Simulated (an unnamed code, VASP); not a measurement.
## One calculation of GeCN2, two programs

The input INCAR:

```
  ALGO = Normal
  EDIFF = 1E-7
  ENCUT = 520
  GGA = PS
  ISIF = 2
  ISMEAR = -1
  LASPH = True
  LCHARG = True
  LELF = True
  LREAL = False
  LVHAR = True
  LWAVE = False
  NBANDS = 22
  NELM = 60
  PREC = Accurate
  SIGMA = 0.05
```

File KPOINTS:

```
k-points
0
Gamma
  9 9 9
```

The input POSCAR:

```
GeCN2
1.0
    1.7937903697      1.0356453528      4.9219572124
   -1.7937903697      1.0356453528      4.9219572124
    0.0000000000     -2.0712907056      4.9219572124
Ge N C
1 2 1
Direct
    0.0099640000      0.0037490000     -0.0097960000
    0.5732340000      0.5878920000      0.5858550000
    0.4122480000      0.4053760000      0.4424510000
    0.4942430000      0.5149520000      0.4881590000
```

File input.yaml:

```yaml
crystal:
  lattice:
    - [1.7937903697, 1.0356453528, 4.9219572124]
    - [-1.7937903697, 1.0356453528, 4.9219572124]
    - [0.0, -2.0712907056, 4.9219572124]
  atoms:
    - { symbol: Ge, position: [0.009964, 0.003749, -0.009796] }
    - { symbol: "N", position: [0.573234, 0.587892, 0.585855] }
    - { symbol: "N", position: [0.412248, 0.405376, 0.442451] }
    - { symbol: C, position: [0.494243, 0.514952, 0.488159] }
hamiltonian:
  xc: pbesol
  pseudopotentials: { kind: paw }
kpoints:
  mp_grid: { grid: [9, 9, 9] }
scf:
  occupations: { method: fermi_dirac, width: 0.05 }
output:
  forces: true
  stress: true
  eigenvalues: true
```

Change from the starting cell: atoms moved at random, drawn with an rms of 0.05 Å.

Alike in both runs: task single point; functional PBEsol; k mesh 9 × 9 × 9; occupations fermi-dirac, width 0.05 eV; no spin polarisation.

|  | VASP | unnamed code |
| --- | --- | --- |
| version | VASP 6.6.1 | unnamed code |
| potentials or method | VASP PAW PBE potentials, release 64 (Ge_d, N, C) | unnamed-code PAW |
| plane-wave cutoff (eV) | 520 | 420 |
| valence electrons in the cell | 28 | 28 |

The unnamed code gave:

```
gap on the k mesh at the Fermi level (eV)       : 1.09
least direct gap on the mesh (eV)               : 1.84
pressure (GPa)                                  : 4.1
largest component of the traceless stress (GPa) : 15.65
rms of the force components (eV/Å)              : 2.134
```

Task: Which values does VASP return?

Result: gap on the k mesh at the Fermi level (eV): 1.09; least direct gap on the mesh (eV): 1.83; pressure (GPa): 4.5; largest component of the traceless stress (GPa): 16.68; rms of the force components (eV/Å): 2.245.

Atom by atom the forces differ by 0.113 eV/Å (rms over components).

Caveats: the standard files for N, O and F lose accuracy on very short bonds (VASP); the PAW data sets were made with another functional, which shifts forces and pressure a little (VASP); an odd mesh through Γ misses points on the zone boundary, where band edges often lie (VASP); odd divisions of the mesh miss points on the zone boundary, where band edges often lie, so the gap on the mesh can be too wide (unnamed code); the pressure holds a Pulay correction of +0.5 GPa for the finite cutoff (unnamed code); the PAW data sets come from PBE, with cores solved anew for the run's functional, which leaves a small shift of forces and pressure (unnamed code).

Time and hardware:

- unnamed code: 19 s of wall time on 1 thread of an Intel Xeon at 2.3 GHz, started by `dft run input.yaml --threads 1 --pin off --max-ram 3584MiB --backend cpu --events-out ev --progress --plain --runs-dir out`.

Each run was timed once on a host shared with other jobs, which can slow it. A run may also have computed things that aren't shown. The unnamed code was a development build.
